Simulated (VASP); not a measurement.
# YN (Fm-3m) in VASP: relaxation of cell and atoms with PBEsol

Aim: the relaxation of cell and atoms of YN with PBEsol.

Program: VASP 6.6.1. These are calculated values, not measurements. Logs are shortened: lines on timing, memory, paths and dates and some standing lists are left out, and cuts for length are marked.

**1. The cell of the first run**

It takes space group Fm-3m (No. 225, cubic). Conventional cell: a = 4.897 Å, b = 4.897 Å, c = 4.897 Å, α = 90.00°, β = 90.00°, γ = 90.00°. Within 3.2 Å of Y (site symmetry m-3m) lie 6 N at 2.45 Å. Within 3.2 Å of N (site symmetry m-3m) lie 6 Y at 2.45 Å.

**2. Relaxation of cell and atoms, PBEsol**

Input file INCAR:

```
PREC = Accurate
ENCUT = 600
EDIFF = 1E-7
ISMEAR = -1
SIGMA = 0.05
LREAL = False
LASPH = True
NELM = 120
ALGO = Normal
ISIF = 3
LWAVE = False
LCHARG = False
GGA = PS
IBRION = 2
NSW = 80
EDIFFG = -0.01
GGA_COMPAT = False
NELMIN = 4
```

Input file KPOINTS:

```
Automatic mesh
0
Gamma
  14 14 14
```

Input file POSCAR:

```
YN
1.0
    0.0000000000      2.4483615000      2.4483615000
    2.4483615000      0.0000000000      2.4483615000
    2.4483615000      2.4483615000      0.0000000000
Y N
1 1
Direct
    0.0000000000      0.0000000000      0.0000000000
    0.5000000000      0.5000000000      0.5000000000
```

Potentials or basis: VASP PAW PBE potentials, release 64 (Y_sv, N).

The run is started by

```console
$ cat potpaw_PBE.64/Y_sv/POTCAR potpaw_PBE.64/N/POTCAR > POTCAR
$ mpirun -np 1 vasp_std > vasp.out
```

OUTCAR:

```text
PREC = Accurate
   ENCUT = 600
   EDIFF = 1E-7
   ISMEAR = -1
   LREAL = False
   LASPH = True
   NELM = 120
   ISIF = 3
   GGA = PS
   IBRION = 2
   NSW = 80
   EDIFFG = -0.01
   NELMIN = 4

 ion  position               nearest neighbor table
   1  0.000  0.000  0.000-   2 2.45   2 2.45   2 2.45   2 2.45   2 2.45   2 2.45
   2  0.500  0.500  0.500-   1 2.45   1 2.45   1 2.45   1 2.45   1 2.45   1 2.45

  LATTYP: Found a face centered cubic cell.
 ALAT       =     4.8967230000

  Lattice vectors:

 A1 = (   0.0000000000,   2.4483615000,   2.4483615000)
 A2 = (   2.4483615000,   0.0000000000,   2.4483615000)
 A3 = (   2.4483615000,   2.4483615000,   0.0000000000)

Analysis of symmetry for initial positions (statically):
=====================================================================
 Subroutine PRICEL returns:
 Original cell was already a primitive cell.

 Routine SETGRP: Setting up the symmetry group for a
 face centered cubic supercell.

 Subroutine GETGRP returns: Found 48 space group operations
 (whereof 48 operations were pure point group operations)
 out of a pool of 48 trial point group operations.

The static configuration has the point symmetry O_h .

Analysis of symmetry for dynamics (positions and initial velocities):
=====================================================================
 Subroutine PRICEL returns:
 Original cell was already a primitive cell.

 Routine SETGRP: Setting up the symmetry group for a
 face centered cubic supercell.

 Subroutine GETGRP returns: Found 48 space group operations
 (whereof 48 operations were pure point group operations)
 out of a pool of 48 trial point group operations.

The dynamic configuration has the point symmetry O_h .

 Subroutine INISYM returns: Found 48 space group operations
 (whereof 48 operations are pure point group operations),
 and found     1 'primitive' translations

----------------------------------------------------------------------------------------

                                     Primitive cell

  volume of cell :      29.3533

  direct lattice vectors                    reciprocal lattice vectors
     0.000000000  2.448361500  2.448361500    -0.204218209  0.204218209  0.204218209
     2.448361500  0.000000000  2.448361500     0.204218209 -0.204218209  0.204218209
     2.448361500  2.448361500  0.000000000     0.204218209  0.204218209 -0.204218209

  length of vectors
     3.462506039  3.462506039  3.462506039     0.353716313  0.353716313  0.353716313

[... 102 lines left out ...]
  Fermi-wavevector in a.u.,A,eV,Ry     =   1.337301  2.527133 24.332318  1.788375
  Thomas-Fermi vector in A             =   2.465861
   LORBIT       =      0    0 simple, 1 ext, 2 COOP (PROOUT), +10 PAW based schemes
   GGA     = PS    functional components
   LHFCALC =     F    Hartree Fock is set to
   AEXX    =    0.0000 exact exchange contribution
   IVDW    =     0    specifies the selected vdW correction
   LEPSILON=     F    determine dielectric tensor
   LRPA    =     F    only Hartree local field effects (RPA)
 conjugate gradient relaxation of ions
 non-spin polarized calculation
  energy-cutoff  :      600.00
  volume of cell :       29.35
 maximum number of plane-waves:       993
   NGX = 13   NGY = 13   NGZ = 13

--------------------------------------- Ionic step        1  -------------------------------------------

 number of electron      16.0000002 magnetization

 Free energy of the ion-electron system (eV)
  ---------------------------------------------------
  ext. energy  EPLUGINS =         0.00000000
  ---------------------------------------------------
  free energy    TOTEN  =       -19.12370264 eV

  energy without entropy =      -19.12345461  energy(sigma->0) =      -19.12357863

------------------------ aborting loop because EDIFF is reached ----------------------------------------

  FORCE on cell =-STRESS in cart. coord.  units (eV):
  Direction    XX          YY          ZZ          XY          YZ          ZX
  --------------------------------------------------------------------------------------
  -------------------------------------------------------------------------------------
  Total       -0.7841138     -0.7841138     -0.7841138      0.0000000     -0.0000000     -0.0000000
  in kB      -42.7989456    -42.7989456    -42.7989456      0.0000000     -0.0000000     -0.0000000
  external PRESSURE =     -42.7989456 kB  Pullay stress =       0.0000000 kB
[... 59 lines left out ...]
--------------------------------------- Ionic step        3  -------------------------------------------

 number of electron      16.0000001 magnetization

 Free energy of the ion-electron system (eV)
  ---------------------------------------------------
  ext. energy  EPLUGINS =         0.00000000
  ---------------------------------------------------
  free energy    TOTEN  =       -19.13418143 eV

  energy without entropy =      -19.13386753  energy(sigma->0) =      -19.13402448

 E-fermi :   4.1783     XC(G=0): -11.5512

 val. band max:        4.1333599989   @ k =   0.0000   0.0000   0.0000
 cond. band min:       4.2049147656   @ k =   0.5000   0.5000   0.0000
 fundamental gap:      0.0715547667
 Fermi energy:         4.1783400817

 k-point     1 :       0.0000    0.0000    0.0000
  band No.  band energies     occupation
      1     -36.4633      2.00000
      2     -16.1124      2.00000
      3     -16.1124      2.00000
      4     -16.1124      2.00000
      5      -8.7884      2.00000
      6       4.1334      1.42174
      7       4.1334      1.42174
      8       4.1334      1.42174
      9       7.2618      0.00000
     10       7.2618      0.00000
     11       7.2618      0.00000
     12       8.4066      0.00000
[... 331 lines left out ...]
 k-point    24 :       0.2857    0.1429    0.0000
  band No.  band energies     occupation
      1     -36.3840      2.00000
      2     -16.7525      2.00000
      3     -16.2404      2.00000
      4     -16.2219      2.00000
      5      -7.8617      2.00000
      6       1.4299      2.00000
      7       2.9361      2.00000
      8       3.2040      2.00000
      9       6.4789      0.00000
     10       9.4774      0.00000
     11       9.6238      0.00000
     12      10.2643      0.00000

 [... further k-points ...]

------------------------ aborting loop because EDIFF is reached ----------------------------------------

  FORCE on cell =-STRESS in cart. coord.  units (eV):
  Direction    XX          YY          ZZ          XY          YZ          ZX
  --------------------------------------------------------------------------------------
  -------------------------------------------------------------------------------------
  Total       -0.0047989     -0.0047989     -0.0047989      0.0000000     -0.0000000      0.0000000
  in kB       -0.2689155     -0.2689155     -0.2689155      0.0000000     -0.0000000      0.0000000
  external PRESSURE =      -0.2689155 kB  Pullay stress =       0.0000000 kB
[... 17 lines left out ...]
  FREE ENERGIE OF THE ION-ELECTRON SYSTEM (eV)
  ---------------------------------------------------
  free  energy   TOTEN  =       -19.1341814341 eV

  energy  without entropy=      -19.1338675275  energy(sigma->0) =      -19.13402448

 reached required accuracy - stopping structural energy minimisation
```

CONTCAR:

```text
YN
   1.00000000000000
     0.0000000000000000    2.4269904713609227    2.4269904713609227
     2.4269904713609227    0.0000000000000000    2.4269904713609227
     2.4269904713609227    2.4269904713609227   -0.0000000000000000
  Y               N
     1     1
Direct
     0.0000000000000000    0.0000000000000000    0.0000000000000000
     0.5000000000000000    0.5000000000000000    0.5000000000000000

  0.00000000E+00  0.00000000E+00  0.00000000E+00
  0.00000000E+00  0.00000000E+00  0.00000000E+00
```

Run time: 3.2 min. Hardware: 1 thread of Intel Xeon Platinum 8259CL at 2.50GHz (Skylake/Cascade Lake), shared host; peak memory 0.22 GiB.

What came out:

```
Free energy                           : -19.1342 eV
Relaxed volume                        : 14.30 Å³/atom
Relaxed cell                          : a = 3.432 Å, b = 3.432 Å, c = 3.432 Å, α = 60.00°, β = 60.00°, γ = 60.00°
Space group after relaxing (to 0.1 Å) : Fm-3m (No. 225)
Energy gained by relaxing             : 5.2 meV/atom
Ionic steps                           : 3
Pressure after relaxing               : 0.0 GPa
Band gap on the k mesh                : 0.07 eV (least direct gap 0.44 eV)
```

The path:
```
step  energy change (eV)  largest force (eV/Å)  pressure (GPa)  volume (Å³)
   1              0.0000                0.0000           -4.28        29.35
   2              0.0043                0.0000            5.63        27.72
   3             -0.0105                0.0000           -0.03        28.59
```

Final structure:
```yaml
crystal:
  lattice:
    - [0.00000, 2.42699, 2.42699]
    - [2.42699, 0.00000, 2.42699]
    - [2.42699, 2.42699, 0.00000]
  atoms:
    - { symbol: Y, position: [0.00000, 0.00000, 0.00000] }
    - { symbol: N, position: [0.50000, 0.50000, 0.50000] }
```

Levels at points of the mesh, in eV from the valence-band top:
```tsv
k point	band 6	band 7	band 8	band 9	band 10	band 11
(0.00, 0.00, 0.00)	0.00	0.00	0.00	3.13	3.13	3.13
(0.50, 0.00, 0.00)	-4.20	-2.32	-2.32	5.80	6.51	6.51
(0.50, 0.50, 0.00)	-1.47	-0.37	-0.37	0.07	7.00	7.46
```

Caveat: semilocal functionals underestimate gaps, and a narrow one can read as zero; the PAW data sets were made with another functional, which shifts forces and pressure a little.
